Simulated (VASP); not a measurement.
# In2Bi (P6_3/mmc) in VASP: a series of runs, part 2 of 2

VASP 6.6.1. The steps go on from the part before.

## 3. Single point, r2SCAN

This run uses another cell than the first one, of 29.58 Å³/atom.

POSCAR reads:

```
In2Bi
1.0
    5.5841837676     -0.0000000029      0.0000000000
   -2.7920918813      4.8360450036      0.0000000000
    0.0000000000      0.0000000000      6.5717414400
In Bi
4 2
Direct
    0.0000000000      0.0000000000      0.0000000000
    0.0000000000      0.0000000000      0.5000000000
    0.3333333333      0.6666666667      0.7500000000
    0.6666666667      0.3333333333      0.2500000000
    0.3333333333      0.6666666667      0.2500000000
    0.6666666667      0.3333333333      0.7500000000
```

INCAR.step1 reads:

```
SYSTEM = In2Bi
PREC = Accurate
ENCUT = 550
ISMEAR = -1
SIGMA = 0.1
LREAL = .FALSE.
LASPH = .TRUE.
NELM = 120
NBANDS = 50
GGA = PE
ALGO = Normal
EDIFF = 1E-5
LWAVE = .TRUE.
LCHARG = .FALSE.
GGA_COMPAT = .FALSE.
```

INCAR.step2 reads:

```
SYSTEM = In2Bi
PREC = Accurate
ENCUT = 550
EDIFF = 1E-6
ISMEAR = -1
SIGMA = 0.1
LREAL = .FALSE.
LASPH = .TRUE.
NELM = 120
ALGO = Normal
ISIF = 2
LWAVE = .FALSE.
LCHARG = .TRUE.
METAGGA = R2SCAN
LMIXTAU = .TRUE.
LELF = .TRUE.
LVHAR = .TRUE.
NBANDS = 50
ISTART = 1
GGA_COMPAT = .FALSE.
```

KPOINTS reads:

```
Automatic mesh
0
G
  7 7 5
  0 0 0
```

Potentials or basis: VASP PAW PBE potentials, release 64 (In_d, Bi_d).

Command:

```
$ cat potpaw_PBE.64/In_d/POTCAR potpaw_PBE.64/Bi_d/POTCAR > POTCAR
$ cp INCAR.step1 INCAR
$ mpirun -np 1 vasp_std > vasp.out
$ cp INCAR.step2 INCAR
$ mpirun -np 1 vasp_std > vasp.out
```

OUTCAR:

```text
SYSTEM = In2Bi
   PREC = Accurate
   ENCUT = 550
   EDIFF = 1E-6
   ISMEAR = -1
   LREAL = .FALSE.
   LASPH = .TRUE.
   NELM = 120
   ISIF = 2
   METAGGA = R2SCAN
   ISTART = 1

 ion  position               nearest neighbor table
   1  0.000  0.000  0.000-   2 3.29   2 3.29   4 3.62   5 3.62   6 3.62   3 3.62   4 3.62   6 3.62
                             3 3.62   5 3.62   4 3.62   6 3.62   3 3.62   5 3.62
   2  0.000  0.000  0.500-   1 3.29   1 3.29   4 3.62   5 3.62   6 3.62   3 3.62   4 3.62   6 3.62
                             3 3.62   5 3.62   4 3.62   6 3.62   3 3.62   5 3.62
   3  0.333  0.667  0.750-   6 3.22   6 3.22   6 3.22   5 3.29   5 3.29   1 3.62   2 3.62   2 3.62
                             1 3.62   2 3.62   1 3.62
   4  0.667  0.333  0.250-   5 3.22   5 3.22   5 3.22   6 3.29   6 3.29   1 3.62   2 3.62   1 3.62
                             2 3.62   1 3.62   2 3.62
   5  0.333  0.667  0.250-   4 3.22   4 3.22   4 3.22   3 3.29   3 3.29   1 3.62   2 3.62   2 3.62
                             1 3.62   2 3.62   1 3.62
   6  0.667  0.333  0.750-   3 3.22   3 3.22   3 3.22   4 3.29   4 3.29   1 3.62   2 3.62   1 3.62
                             2 3.62   1 3.62   2 3.62

  LATTYP: Found a hexagonal cell.
 ALAT       =     5.5841837676
 C/A-ratio  =     1.1768490640

  Lattice vectors:

 A1 = (   5.5841837676,  -0.0000000029,   0.0000000000)
 A2 = (  -2.7920918813,   4.8360450036,   0.0000000000)
 A3 = (   0.0000000000,   0.0000000000,   6.5717414400)

Analysis of symmetry for initial positions (statically):
=====================================================================
 Subroutine PRICEL returns:
 Original cell was already a primitive cell.

 Routine SETGRP: Setting up the symmetry group for a
 hexagonal supercell.

 Subroutine GETGRP returns: Found 24 space group operations
 (whereof 12 operations were pure point group operations)
 out of a pool of 24 trial point group operations.

[... 142 lines left out ...]
     AMIX     =   0.40;   BMIX     =  1.00
     AMIX_MAG =   1.60;   BMIX_MAG =  1.00
  volume/ion in A,a.u.               =      29.58       199.61
  Fermi-wavevector in a.u.,A,eV,Ry     =   1.265618  2.391671 21.793658  1.601789
  Thomas-Fermi vector in A             =   2.398862
   LORBIT       =      0    0 simple, 1 ext, 2 COOP (PROOUT), +10 PAW based schemes
   METAGGA = R2SCAN    functional components
   LHFCALC =     F    Hartree Fock is set to
   AEXX    =    0.0000 exact exchange contribution
   IVDW    =     0    specifies the selected vdW correction
   LEPSILON=     F    determine dielectric tensor
   LRPA    =     F    only Hartree local field effects (RPA)
 non-spin polarized calculation
  energy-cutoff  :      550.00
  volume of cell :      177.47
 maximum number of plane-waves:      5257
 NGX is ok and might be reduce to    48
   NGX = 21   NGY = 21   NGZ = 25

 number of electron      82.0000020 magnetization

 Free energy of the ion-electron system (eV)
  ---------------------------------------------------
  ext. energy  EPLUGINS =         0.00000000
  ---------------------------------------------------
  free energy    TOTEN  =      -207.19092809 eV

  energy without entropy =     -207.08387283  energy(sigma->0) =     -207.13740046

 E-fermi :   6.8626     XC(G=0): -10.6699

 val. band max:        6.8558965046   @ k =   0.0000   0.0000   0.0000
 cond. band min:       6.8628377002   @ k =   0.1429   0.1429   0.0000
 fundamental gap:      0.0069411956
 Fermi energy:         6.8626231438

 k-point     1 :       0.0000    0.0000    0.0000
  band No.  band energies     occupation
      1     -16.3909      2.00000
      2     -16.3909      2.00000
      3     -16.3906      2.00000
      4     -16.3906      2.00000
      5     -16.3746      2.00000
      6     -16.3712      2.00000
[... 1261 lines left out ...]
     49      11.8171      0.00000
     50      12.0018      0.00000

------------------------ aborting loop because EDIFF is reached ----------------------------------------

  FORCE on cell =-STRESS in cart. coord.  units (eV):
  Direction    XX          YY          ZZ          XY          YZ          ZX
  --------------------------------------------------------------------------------------
  -------------------------------------------------------------------------------------
  Total       -0.9032957     -0.9032957     -0.8329688      0.0000000      0.0000000     -0.0000000
  in kB       -8.1547378     -8.1547378     -7.5198436      0.0000000      0.0000000     -0.0000000
  external PRESSURE =      -7.9431064 kB  Pullay stress =       0.0000000 kB

 VOLUME and BASIS-vectors are now :
 -----------------------------------------------------------------------------
  energy-cutoff  :      550.00
  volume of cell :      177.47
      direct lattice vectors                 reciprocal lattice vectors
     5.584183768 -0.000000003  0.000000000     0.179077201  0.103390270  0.000000000
    -2.792091881  4.836045004  0.000000000     0.000000000  0.206780541  0.000000000
     0.000000000  0.000000000  6.571741440     0.000000000  0.000000000  0.152166668

 POSITION                                       TOTAL-FORCE (eV/Angst)
 -----------------------------------------------------------------------------------
      0.00000      0.00000      0.00000        -0.000000     -0.000000      0.000000
      0.00000      0.00000      3.28587        -0.000000     -0.000000      0.000000
      0.00000      3.22403      4.92881        -0.000000      0.000000      0.000000
      2.79209      1.61201      1.64294        -0.000000     -0.000000     -0.000000
      0.00000      3.22403      1.64294        -0.000000      0.000000      0.000000
      2.79209      1.61201      4.92881         0.000000     -0.000000      0.000000
 -----------------------------------------------------------------------------------
    total drift:                               -0.000000      0.000000     -0.000000

  FREE ENERGIE OF THE ION-ELECTRON SYSTEM (eV)
  ---------------------------------------------------
  free  energy   TOTEN  =      -207.1909280878 eV

  energy  without entropy=     -207.0838728288  energy(sigma->0) =     -207.13740046
```

OUTCAR.step1:

```text
SYSTEM = In2Bi
   PREC = Accurate
   ENCUT = 550
   ISMEAR = -1
   LREAL = .FALSE.
   LASPH = .TRUE.
[... 1514 lines left out ...]
      2.79209      1.61201      1.64294        -0.000000      0.000000      0.000000
      0.00000      3.22403      1.64294         0.000000      0.000000     -0.000000
      2.79209      1.61201      4.92881        -0.000000     -0.000000     -0.000000
 -----------------------------------------------------------------------------------
    total drift:                               -0.000000      0.000000     -0.000000

  FREE ENERGIE OF THE ION-ELECTRON SYSTEM (eV)
  ---------------------------------------------------
  free  energy   TOTEN  =       -18.0508599116 eV

  energy  without entropy=      -17.9369049828  energy(sigma->0) =      -17.99388245
```

It took 6.2 min on 1 thread of Intel Xeon 6975P-C (Granite Rapids), shared host; peak memory 0.48 GiB.

What came out:

```
Free energy            : -207.1909 eV
Pressure               : -0.8 GPa
Band gap on the k mesh : zero (bands 41 and 42 overlap by 1.71 eV)
```

Levels at points of the mesh, in eV from the Fermi level:
| k point | band 38 | band 39 | band 40 | band 41 | band 42 | band 43 | band 44 | band 45 |
| --- | --- | --- | --- | --- | --- | --- | --- | --- |
| (0.00, 0.00, 0.00) | -2.03 | -1.74 | -1.74 | -0.73 | -0.12 | -0.01 | -0.01 | 0.28 |

Caveat: the PAW data sets were made with another functional, which shifts forces and pressure a little; spin-orbit coupling is left out, which moves the levels of the heavy elements.
